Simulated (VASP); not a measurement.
# YZnSi (P-6m2) in VASP: single point with r2SCAN

Aim: the single point of YZnSi with r2SCAN.

All numbers are computed with VASP 6.6.1; they aren't measurements. Logs are shortened: lines on timing, memory, paths and dates and some standing lists are left out, and cuts for length are marked.

## Step 1: The cell of the first run

Symmetry: P-6m2, No. 187, hexagonal system. Conventional cell: a = 4.091 Å, b = 4.091 Å, c = 4.036 Å, α = 90.00°, β = 90.00°, γ = 120.00°. Y (site symmetry -6m2) has 6 Si at 3.11 Å and 6 Zn at 3.11 Å and 8 Y at 4.04 to 4.09 Å within 4.1 Å. Zn (site symmetry -6m2) has 3 Si at 2.36 Å and 6 Y at 3.11 Å within 3.2 Å. Within 3.2 Å of Si (site symmetry -6m2) lie 3 Zn at 2.36 Å and 6 Y at 3.11 Å.

## Step 2: Single point, r2SCAN (uniaxial strain along c: -1.0 %)

The input, POSCAR:

```
YZnSi
1.0
    4.0909617495      0.0000000000      0.0000000000
   -2.0454808748      3.5428768010      0.0000000000
    0.0000000000      0.0000000000      4.0357072470
Y Zn Si
1 1 1
Direct
    0.0000000000      0.0000000000      0.0000000000
    0.3333333333      0.6666666667      0.5000000000
    0.6666666667      0.3333333333      0.5000000000
```

The input, INCAR.step1:

```
SYSTEM = YZnSi
PREC = Accurate ; ENCUT = 550
ISMEAR = 0 ; SIGMA = 0.1
LREAL = .FALSE. ; LASPH = .TRUE.
NELM = 120 ; NBANDS = 20
GGA = PE ; ALGO = Normal
EDIFF = 1E-5 ; LWAVE = .TRUE.
LCHARG = .FALSE. ; GGA_COMPAT = .FALSE.
```

The input, INCAR.step2:

```
SYSTEM = YZnSi
PREC = Accurate ; ENCUT = 550
EDIFF = 1E-6 ; ISMEAR = 0
SIGMA = 0.1 ; LREAL = .FALSE.
LASPH = .TRUE. ; NELM = 120
ALGO = Normal ; ISIF = 2
LWAVE = .FALSE. ; LCHARG = .FALSE.
METAGGA = R2SCAN ; LMIXTAU = .TRUE.
NBANDS = 20 ; ISTART = 1
GGA_COMPAT = .FALSE.
```

The input, KPOINTS:

```
regular mesh
0
G
  12 12 10
  0 0 0
```

Potentials or basis: VASP PAW PBE potentials, release 64 (Y_sv, Zn, Si).

Started as:

```
$ cat potpaw_PBE.64/Y_sv/POTCAR potpaw_PBE.64/Zn/POTCAR potpaw_PBE.64/Si/POTCAR > POTCAR
$ cp INCAR.step1 INCAR
$ mpirun -np 1 vasp_std > vasp.out
$ cp INCAR.step2 INCAR
$ mpirun -np 1 vasp_std > vasp.out
```

OUTCAR:

```text
SYSTEM = YZnSi
   PREC = Accurate
   ENCUT = 550
   EDIFF = 1E-6
   ISMEAR = 0
   LREAL = .FALSE.
   LASPH = .TRUE.
   NELM = 120
   ISIF = 2
   METAGGA = R2SCAN
   ISTART = 1

 ion  position               nearest neighbor table
   1  0.000  0.000  0.000-   2 3.11   3 3.11   2 3.11   3 3.11   3 3.11   3 3.11   2 3.11   2 3.11
                             3 3.11   3 3.11   2 3.11   2 3.11
   2  0.333  0.667  0.500-   3 2.36   3 2.36   3 2.36   1 3.11   1 3.11   1 3.11   1 3.11   1 3.11
                             1 3.11
   3  0.667  0.333  0.500-   2 2.36   2 2.36   2 2.36   1 3.11   1 3.11   1 3.11   1 3.11   1 3.11
                             1 3.11

  LATTYP: Found a hexagonal cell.
 ALAT       =     4.0909617495
 C/A-ratio  =     0.9864935177

  Lattice vectors:

 A1 = (   4.0909617495,   0.0000000000,   0.0000000000)
 A2 = (  -2.0454808748,   3.5428768010,   0.0000000000)
 A3 = (   0.0000000000,   0.0000000000,   4.0357072470)

Analysis of symmetry for initial positions (statically):
=====================================================================
 Subroutine PRICEL returns:
 Original cell was already a primitive cell.

 Routine SETGRP: Setting up the symmetry group for a
 hexagonal supercell.

 Subroutine GETGRP returns: Found 12 space group operations
 (whereof 12 operations were pure point group operations)
 out of a pool of 24 trial point group operations.

The static configuration has the point symmetry D_3h.

Analysis of symmetry for dynamics (positions and initial velocities):
=====================================================================
 Subroutine PRICEL returns:
 Original cell was already a primitive cell.

 Routine SETGRP: Setting up the symmetry group for a
 hexagonal supercell.

 Subroutine GETGRP returns: Found 12 space group operations
 (whereof 12 operations were pure point group operations)
 out of a pool of 24 trial point group operations.

The dynamic configuration has the point symmetry D_3h.

 Subroutine INISYM returns: Found 12 space group operations
 (whereof 12 operations are pure point group operations),
 and found     1 'primitive' translations

----------------------------------------------------------------------------------------

                                     Primitive cell

  volume of cell :      58.4926

  direct lattice vectors                    reciprocal lattice vectors
     4.090961749  0.000000000  0.000000000     0.244441298  0.141128249  0.000000000
    -2.045480875  3.542876801  0.000000000     0.000000000  0.282256498  0.000000000
     0.000000000  0.000000000  4.035707247     0.000000000  0.000000000  0.247788043

  length of vectors
     4.090961749  4.090961750  4.035707247     0.282256498  0.282256498  0.247788043

  position of ions in fractional coordinates (direct lattice)
     0.000000000  0.000000000  0.000000000
     0.333333333  0.666666667  0.500000000
     0.666666667  0.333333333  0.500000000

  ion indices of the primitive-cell ions
   primitive index   ion index
                 1           1
                 2           2
                 3           3

----------------------------------------------------------------------------------------

 KPOINTS: regular mesh

Automatic generation of k-mesh.
 Grid dimensions read from file:
 generate k-points for:   12   12   10

 Generating k-lattice:

  Cartesian coordinates                     Fractional coordinates (reciprocal lattice)
     0.020370108  0.011760687  0.000000000     0.083333333  0.000000000  0.000000000
     0.000000000  0.023521375  0.000000000     0.000000000  0.083333333  0.000000000
     0.000000000  0.000000000  0.024778804     0.000000000  0.000000000  0.100000000

  Length of vectors
     0.023521375  0.023521375  0.024778804

  Shift w.r.t. Gamma in fractional coordinates (k-lattice)
     0.000000000  0.000000000  0.000000000

 Subroutine IBZKPT returns following result:
 ===========================================

 Found    114 irreducible k-points:

 Following reciprocal coordinates:
            Coordinates               Weight
  0.000000  0.000000  0.000000      1.000000
  0.083333  0.000000  0.000000      6.000000
  0.166667  0.000000  0.000000      6.000000
  0.250000  0.000000  0.000000      6.000000
  0.333333  0.000000  0.000000      6.000000
  0.416667  0.000000  0.000000      6.000000
[... 16 lines left out ...]
  0.250000  0.000000  0.100000     12.000000
  0.333333  0.000000  0.100000     12.000000
 [... further k-points ...]
   k-points           NKPTS =    114   k-points in BZ     NKDIM =    114   number of bands    NBANDS=     20
   number of dos      NEDOS =    301   number of ions     NIONS =      3
   total plane-waves  NPLWV =  32768
   dimension x,y,z NGX =    32 NGY =   32 NGZ =   32
   dimension x,y,z NGXF=    64 NGYF=   64 NGZF=   64
   ions per type =               1   1   1
   NGX,Y,Z   is equivalent  to a cutoff of  13.00, 13.00, 13.18 a.u.
   NGXF,Y,Z  is equivalent  to a cutoff of  26.01, 26.01, 26.36 a.u.
 SYSTEM =  YZnSi
   PREC   = accura    normal or accurate (medium, high low for compatibility)
   ISTART =      1    job   : 0-new  1-cont  2-samecut
   ICHARG =      0    charge: 1-file 2-atom 10-const
   ISPIN  =      1    spin polarized calculation?
   LNONCOLLINEAR =      F non collinear calculations
   LSORBIT =      F    spin-orbit coupling
   LASPH  =      T    aspherical Exc in radial PAW
   ENCUT  =  550.0 eV  40.42 Ry    6.36 a.u.   7.82  7.82  7.72*2*pi/ulx,y,z
   NELM   =    120;   NELMIN=  2; NELMDL=  0     # of ELM steps
   EDIFF  = 0.1E-05   stopping-criterion for ELM
   LREAL  =      F    real-space projection
   EDIFFG = 0.1E-04   stopping-criterion for IOM
   NSW    =      0    number of steps for IOM
   IBRION =     -1    ionic relax: 0-MD 1-quasi-New 2-CG
   NFREE  =      0    steps in history (QN), initial steepest desc. (CG)
   ISIF   =      2    stress and relaxation
   ISYM   =      2    0-nonsym 1-usesym 2-fastsym
   POTIM  = 0.5000    time-step for ionic-motion
   TEBEG  =    0.0;   TEEND  =   0.0 temperature during run
   PSTRESS=    0.0 pullay stress
   NELECT =      27.0000    total number of electrons
   NUPDOWN=      -1.0000    fix difference up-down
   EMIN   =  10.00;   EMAX   =-10.00  energy-range for DOS
   EFERMI =   0.00;   METHOD = LEGACY
   ISMEAR =     0;   SIGMA  =   0.10  broadening in eV -4-tet -1-fermi 0-gaus
   EFERMI_NEDOS =   21; number of points for ismear=-14 and -15
   IALGO  =     38    algorithm
   IMIX   =      4    mixing-type and parameters
     AMIX     =   0.40;   BMIX     =  1.00
     AMIX_MAG =   1.60;   BMIX_MAG =  1.00
  volume/ion in A,a.u.               =      19.50       131.58
  Fermi-wavevector in a.u.,A,eV,Ry     =   1.265209  2.390899 21.779588  1.600755
  Thomas-Fermi vector in A             =   2.398474
   LORBIT       =      0    0 simple, 1 ext, 2 COOP (PROOUT), +10 PAW based schemes
   METAGGA = R2SCAN    functional components
   LHFCALC =     F    Hartree Fock is set to
   AEXX    =    0.0000 exact exchange contribution
   IVDW    =     0    specifies the selected vdW correction
   LEPSILON=     F    determine dielectric tensor
   LRPA    =     F    only Hartree local field effects (RPA)
 non-spin polarized calculation
 Gauss-broadening in eV      SIGMA  =   0.10
  energy-cutoff  :      550.00
  volume of cell :       58.49
 maximum number of plane-waves:      1740
 NGX is ok and might be reduce to    32
   NGX = 15   NGY = 15   NGZ = 15

 number of electron      27.0000003 magnetization

 Free energy of the ion-electron system (eV)
  ---------------------------------------------------
  ext. energy  EPLUGINS =         0.00000000
  ---------------------------------------------------
  free energy    TOTEN  =       -40.14931333 eV

  energy without entropy =      -40.14289218  energy(sigma->0) =      -40.14610276

 E-fermi :   4.7605     XC(G=0): -11.3412

 val. band max:        4.7519834632   @ k =   0.0833   0.0833   0.0000
 cond. band min:       4.7799176118   @ k =   0.3333   0.1667   0.2000
 fundamental gap:      0.0279341485
 Fermi energy:         4.7604915082

 k-point     1 :       0.0000    0.0000    0.0000
  band No.  band energies     occupation
      1     -39.2881      2.00000
      2     -18.6605      2.00000
      3     -18.5506      2.00000
      4     -18.5506      2.00000
      5      -5.9271      2.00000
      6      -3.2914      2.00000
[... 12 lines left out ...]
     19       8.5069      0.00000
     20      10.1744      0.00000

 k-point     2 :       0.0833    0.0000    0.0000
  band No.  band energies     occupation
      1     -39.2875      2.00000
      2     -18.6591      2.00000
      3     -18.5609      2.00000
      4     -18.5529      2.00000
      5      -5.8411      2.00000
      6      -3.2960      2.00000
[... 12 lines left out ...]
     19       8.3787      0.00000
     20      10.2963      0.00000

 k-point     3 :       0.1667    0.0000    0.0000
  band No.  band energies     occupation
      1     -39.2859      2.00000
      2     -18.6554      2.00000
      3     -18.5889      2.00000
      4     -18.5590      2.00000
      5      -5.5919      2.00000
      6      -3.3041      2.00000
[... 12 lines left out ...]
     19       8.7051      0.00000
     20      10.3701      0.00000

 k-point     4 :       0.2500    0.0000    0.0000
  band No.  band energies     occupation
      1     -39.2836      2.00000
      2     -18.6502      2.00000
      3     -18.6267      2.00000
      4     -18.5674      2.00000
      5      -5.2092      2.00000
      6      -3.2967      2.00000
[... 429 lines left out ...]
 k-point    23 :       0.2500    0.0000    0.1000
  band No.  band energies     occupation
      1     -39.2831      2.00000
      2     -18.6629      2.00000
      3     -18.6245      2.00000
      4     -18.5662      2.00000
      5      -5.1561      2.00000
      6      -3.2912      2.00000
[... 12 lines left out ...]
     19       9.7732      0.00000
     20      10.7427      0.00000

 k-point    24 :       0.3333    0.0000    0.1000
  band No.  band energies     occupation
      1     -39.2809      2.00000
      2     -18.6629      2.00000
      3     -18.6558      2.00000
      4     -18.5745      2.00000
      5      -4.7318      2.00000
      6      -3.2252      2.00000
[... 12 lines left out ...]
     19      10.2500      0.00000
     20      11.2502      0.00000

 [... further k-points ...]

------------------------ aborting loop because EDIFF is reached ----------------------------------------

  FORCE on cell =-STRESS in cart. coord.  units (eV):
  Direction    XX          YY          ZZ          XY          YZ          ZX
  --------------------------------------------------------------------------------------
  -------------------------------------------------------------------------------------
  Total       -0.0913341     -0.0913341      0.4991623      0.0000000      0.0000000      0.0000000
  in kB       -2.5017401     -2.5017401     13.6726054      0.0000000      0.0000000      0.0000000
  external PRESSURE =       2.8897084 kB  Pullay stress =       0.0000000 kB

 VOLUME and BASIS-vectors are now :
 -----------------------------------------------------------------------------
  energy-cutoff  :      550.00
  volume of cell :       58.49
      direct lattice vectors                 reciprocal lattice vectors
     4.090961749  0.000000000  0.000000000     0.244441298  0.141128249  0.000000000
    -2.045480875  3.542876801  0.000000000     0.000000000  0.282256498  0.000000000
     0.000000000  0.000000000  4.035707247     0.000000000  0.000000000  0.247788043

 POSITION                                       TOTAL-FORCE (eV/Angst)
 -----------------------------------------------------------------------------------
      0.00000      0.00000      0.00000        -0.000000      0.000000      0.000000
     -0.00000      2.36192      2.01785         0.000000      0.000000      0.000000
      2.04548      1.18096      2.01785        -0.000000      0.000000      0.000000
 -----------------------------------------------------------------------------------
    total drift:                                0.000003     -0.000002     -0.000000

  FREE ENERGIE OF THE ION-ELECTRON SYSTEM (eV)
  ---------------------------------------------------
  free  energy   TOTEN  =       -40.1493133285 eV

  energy  without entropy=      -40.1428921825  energy(sigma->0) =      -40.14610276
```

Run time: 7.3 min. Hardware: 1 thread of Intel Xeon 8481C, shared host; peak memory 0.34 GiB.

What came out:

```yaml
Free_energy: -40.1493 eV
Pressure: 0.3 GPa
Band_gap_on_the_k_mesh: zero (an odd number of electrons rules out a gap without spin polarisation)
```

Caveat: the cell differs from its parent crystal (uniaxial strain along c: -1.0 %); the PAW data sets were made with another functional, which shifts forces and pressure a little.

The gap in the log of VASP goes by the Fermi energy; the results here count the filled bands.